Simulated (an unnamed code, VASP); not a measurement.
# Cross-check of TlBr between VASP and the unnamed code, part 2 of 2

Wanted: the spread between two codes on one cell, functional and k mesh. The cell is taken from a series of VASP runs on this material, whose earlier steps may have relaxed, scaled or displaced it; both programs get it as it stands. Other levels of theory on this material are compared in a session of their own.

VASP 6.6.1 and the unnamed code.

So far: Set-up; the unnamed code: band structure, LDA, spin-orbit coupling; VASP: band structure, LDA, spin-orbit coupling.

**3. VASP: band structure, LDA, spin-orbit coupling (continued)**

Level of this step: LDA, spin-orbit coupling; plane waves and PAW (Tl_d, Br) (VASP).

Numbers of over 12 decimals in the logs are rounded to 6 here.

Parts of OUTCAR (step 3):

```text
ion  position               nearest neighbor table
   1  0.000  0.000  0.000-   2 3.34   2 3.34   2 3.34   2 3.34   2 3.34   2 3.34
   2  0.500  0.500  0.500-   1 3.34   1 3.34   1 3.34   1 3.34   1 3.34   1 3.34

  LATTYP: Found a face centered cubic cell.
 ALAT       =     6.6840840000

 Subroutine GETGRP returns: Found 48 space group operations
 (whereof 48 operations were pure point group operations)

The static configuration has the point symmetry O_h .

 Found     29 irreducible k-points:

   k-points           NKPTS =     29   k-points in BZ     NKDIM =     29   number of bands    NBANDS=     32

   dimension x,y,z NGX =    32 NGY =   32 NGZ =   32
   dimension x,y,z NGXF=    64 NGYF=   64 NGZF=   64

   ENCUT  =  400.0 eV  29.40 Ry    5.42 a.u.   7.71  7.71  7.71*2*pi/ulx,y,z

   NELECT =      20.0000    total number of electrons

 k-points in reciprocal lattice and weights: Automatic mesh
   0.00000000  0.00000000  0.00000000       0.002
   0.12500000  0.00000000  0.00000000       0.016
   0.25000000  0.00000000  0.00000000       0.016
   0.37500000  0.00000000  0.00000000       0.016
   0.50000000  0.00000000  0.00000000       0.008
   0.12500000  0.12500000  0.00000000       0.012
   0.25000000  0.12500000  0.00000000       0.047
   0.37500000  0.12500000  0.00000000       0.047
   0.50000000  0.12500000  0.00000000       0.047
[...]
-0.37500000  0.50000000  0.12500000       0.023
  -0.25000000  0.50000000  0.25000000       0.012

 average (electrostatic) potential at core
       1 -87.0958       2 -69.4212

 E-fermi :   1.2568

 k-point     1 :       0.0000    0.0000    0.0000
  band No.  band energies     occupation
    ...
     16      -0.8640      1.00000
     17      -0.3302      1.00000
     18      -0.3302      1.00000
     19      -0.3302      1.00000
     20      -0.3302      1.00000
     21       5.8437      0.00000
     22       5.8437      0.00000
     23       7.7107      0.00000
     24       7.7107      0.00000
     25       7.7107      0.00000
    ...

 k-point     2 :       0.1250    0.0000    0.0000
  band No.  band energies     occupation
    ...
     16      -0.7762      1.00000
     17      -0.3122      1.00000
     18      -0.3122      1.00000
     19      -0.1569      1.00000
     20      -0.1569      1.00000
     21       5.3431      0.00000
     22       5.3431      0.00000
     23       6.7125      0.00000
     24       6.7125      0.00000
     25       7.1711      0.00000
    ...

 k-point     3 :       0.2500    0.0000    0.0000
  band No.  band energies     occupation
    ...
     16      -0.6500      1.00000
     17      -0.2655      1.00000
     18      -0.2655      1.00000
     19       0.3061      1.00000
     20       0.3061      1.00000
     21       4.2941      0.00000
     22       4.2941      0.00000
     23       5.6268      0.00000
     24       5.6268      0.00000
     25       6.3273      0.00000
    ...

  Total       -1.1638059     -1.1638059     -1.1638059     -0.0000000     -0.0000000      0.0000000
  in kB      -24.9761454    -24.9761454    -24.9761454     -0.0000000     -0.0000000      0.0000000
  external PRESSURE =     -24.9761454 kB  Pullay stress =       0.0000000 kB

  energy-cutoff  :      400.00
  volume of cell :       74.66
      direct lattice vectors                 reciprocal lattice vectors
     0.000000000  3.342042000  3.342042000    -0.149609131  0.149609131  0.149609131
     3.342042000  0.000000000  3.342042000     0.149609131 -0.149609131  0.149609131
     3.342042000  3.342042000  0.000000000     0.149609131  0.149609131 -0.149609131

 POSITION                                       TOTAL-FORCE (eV/Angst)
 -----------------------------------------------------------------------------------
      0.00000      0.00000      0.00000         0.000000     -0.000000      0.000000
      3.34204      3.34204      3.34204        -0.000000      0.000000     -0.000000
 -----------------------------------------------------------------------------------
    total drift:                               -0.000000     -0.000000     -0.000000

  FREE ENERGIE OF THE ION-ELECTRON SYSTEM (eV)
  ---------------------------------------------------
  free  energy   TOTEN  =        -6.6776224357 eV

  energy  without entropy=       -6.6776224357  energy(sigma->0) =       -6.67762244

 Spin-Orbit-Coupling matrix elements
 Ion:    1  E_soc:     -0.3944367
 Ion:    2  E_soc:     -0.0652100

 total charge
# of ion       s       p       d       tot
------------------------------------------
    1        1.302   0.147   9.657  11.106
    2        1.615   3.197   0.006   4.818
--------------------------------------------------
tot          2.917   3.344   9.663  15.924

 magnetization (x)
# of ion       s       p       d       tot
------------------------------------------
    1       -0.000   0.000  -0.000  -0.000
    2        0.000   0.000   0.000   0.000
--------------------------------------------------
tot         -0.000   0.000   0.000  -0.000

 magnetization (y)
# of ion       s       p       d       tot
------------------------------------------
    1        0.000  -0.000   0.000   0.000
    2        0.000   0.000   0.000   0.000
--------------------------------------------------
tot          0.000   0.000   0.000   0.000

 magnetization (z)
# of ion       s       p       d       tot
------------------------------------------
    1       -0.000   0.000   0.000  -0.000
    2        0.000   0.000   0.000   0.000
--------------------------------------------------
tot         -0.000   0.000   0.000  -0.000

[... 3 further parts left out ...]
```

The run ends at a pressure of -2.50 GPa.

**4. Comparison**

Known differences besides the potentials themselves: spin-orbit coupling enters by fully relativistic files in the unnamed code and inside the spheres in VASP; the two LDA forms differ slightly; the cutoff is 420 eV in the unnamed code and 400 eV in VASP; VASP's log shows a relativistic correction to its local exchange, the unnamed code's none. Total energies have different zeros and are not compared.

The two programs side by side:

```
                     quantity  unnamed  VASP  difference
               pressure (GPa)   -2.54  -2.50       -0.04
gap over the path points (eV)   1.710  1.746      -0.036
```

Levels at points of the path, from each program's valence-band top (eV; 8 filled, then empty):

```
k (reciprocal lattice)                                                                        unnamed                                                                           VASP
     0.000 0.000 0.000  -4.31 -4.31 -1.99 -1.99 -1.44 -1.44 -1.44 -1.44 4.56 4.56 6.60 6.60 6.60 6.60  -4.30 -4.30 -1.99 -1.99 -1.46 -1.46 -1.46 -1.46 4.71 4.71 6.58 6.58 6.58 6.58
     0.167 0.000 0.167  -4.58 -4.58 -1.99 -1.99 -1.57 -1.57 -0.95 -0.95 3.50 3.50 5.28 5.28 6.12 6.12  -4.57 -4.57 -2.00 -2.00 -1.59 -1.59 -0.96 -0.96 3.58 3.58 5.30 5.30 6.10 6.10
     0.333 0.000 0.333  -4.54 -4.54 -2.24 -2.24 -1.84 -1.84 -1.69 -1.69 3.66 3.66 5.14 5.14 5.98 5.98  -4.54 -4.54 -2.25 -2.25 -1.86 -1.86 -1.69 -1.69 3.71 3.71 5.18 5.18 5.94 5.94
     0.500 0.000 0.500  -3.98 -3.98 -3.05 -3.05 -2.35 -2.35 -1.98 -1.98 4.56 4.56 5.47 5.47 5.66 5.66  -3.97 -3.97 -3.06 -3.06 -2.36 -2.36 -2.01 -2.01 4.65 4.65 5.48 5.48 5.62 5.62
     0.500 0.083 0.583  -4.13 -4.13 -2.99 -2.99 -2.30 -2.30 -1.77 -1.77 4.35 4.35 5.21 5.21 5.50 5.50  -4.13 -4.13 -3.01 -3.01 -2.31 -2.31 -1.79 -1.79 4.44 4.44 5.19 5.19 5.48 5.48
     0.500 0.183 0.683  -4.40 -4.40 -2.81 -2.81 -2.45 -2.45 -1.06 -1.06 3.63 3.63 4.91 4.91 5.05 5.05  -4.40 -4.40 -2.83 -2.83 -2.46 -2.46 -1.07 -1.07 3.70 3.70 4.90 4.90 5.03 5.03
     0.500 0.250 0.750  -4.46 -4.46 -2.69 -2.69 -2.57 -2.57 -0.83 -0.83 3.36 3.36 4.82 4.82 5.01 5.01  -4.46 -4.46 -2.71 -2.71 -2.58 -2.58 -0.84 -0.84 3.42 3.42 4.82 4.82 4.99 4.99
     0.450 0.300 0.750  -4.48 -4.48 -2.75 -2.75 -2.38 -2.38 -0.96 -0.96 3.45 3.45 4.79 4.79 5.06 5.06  -4.48 -4.48 -2.77 -2.77 -2.39 -2.39 -0.97 -0.97 3.51 3.51 4.79 4.79 5.05 5.05
     0.408 0.342 0.750  -4.51 -4.51 -2.80 -2.80 -2.09 -2.09 -1.21 -1.21 3.56 3.56 4.76 4.76 5.17 5.17  -4.51 -4.51 -2.82 -2.82 -2.10 -2.10 -1.22 -1.22 3.63 3.63 4.76 4.76 5.15 5.15
     0.350 0.350 0.700  -4.64 -4.64 -2.72 -2.72 -1.85 -1.85 -1.11 -1.11 3.28 3.28 4.58 4.58 5.07 5.07  -4.65 -4.65 -2.74 -2.74 -1.86 -1.86 -1.12 -1.12 3.34 3.34 4.60 4.60 5.06 5.06
```

Among the levels compared at these points, filled levels agree within 22 meV and empty ones within 155 meV. The unnamed code's pressure holds a Pulay correction of 0.02 GPa; VASP's holds none.

**5. Outcome**

| Quantity | Value |
| --- | --- |
| difference in gap over the path points (band structure, LDA, spin-orbit coupling) | -0.036 eV |

What this shows: The difference in gap over the path points is -0.036 eV (band structure, LDA, spin-orbit coupling), within the 0.08 eV picked in this series as the mark of a large difference. 4 further runs of this series are not shown here. Such differences can come from data sets, numerical settings and the points named under the comparisons, not from the functional's error against experiment.

Wall times of the underlying runs (SCF and bands, LDA, spin-orbit, TlBr, 2 atoms, k-mesh 8×8×8), on shared hosts:

| program | cutoff | hardware | wall time |
| --- | --- | --- | --- |
| VASP | 400 eV | 4 MPI ranks of AMD EPYC 7R43 (Zen 3) | not given |
| unnamed code | 420 eV | 2 threads of Arm Neoverse N1 | 19 s |

[Lines on the potential files, build, host, timing and source positions are cut from VASP's logs without a mark.]

[Logs are printed without paths, hosts, clocks, repeated set-up lines and the standing remarks that a program may print on its own settings, such as how far it seeks lower states.]

[Hosts, paths, dates, database ids (printed as entryN), source tags and the programs' standing remarks are cut or masked in the printed files.]
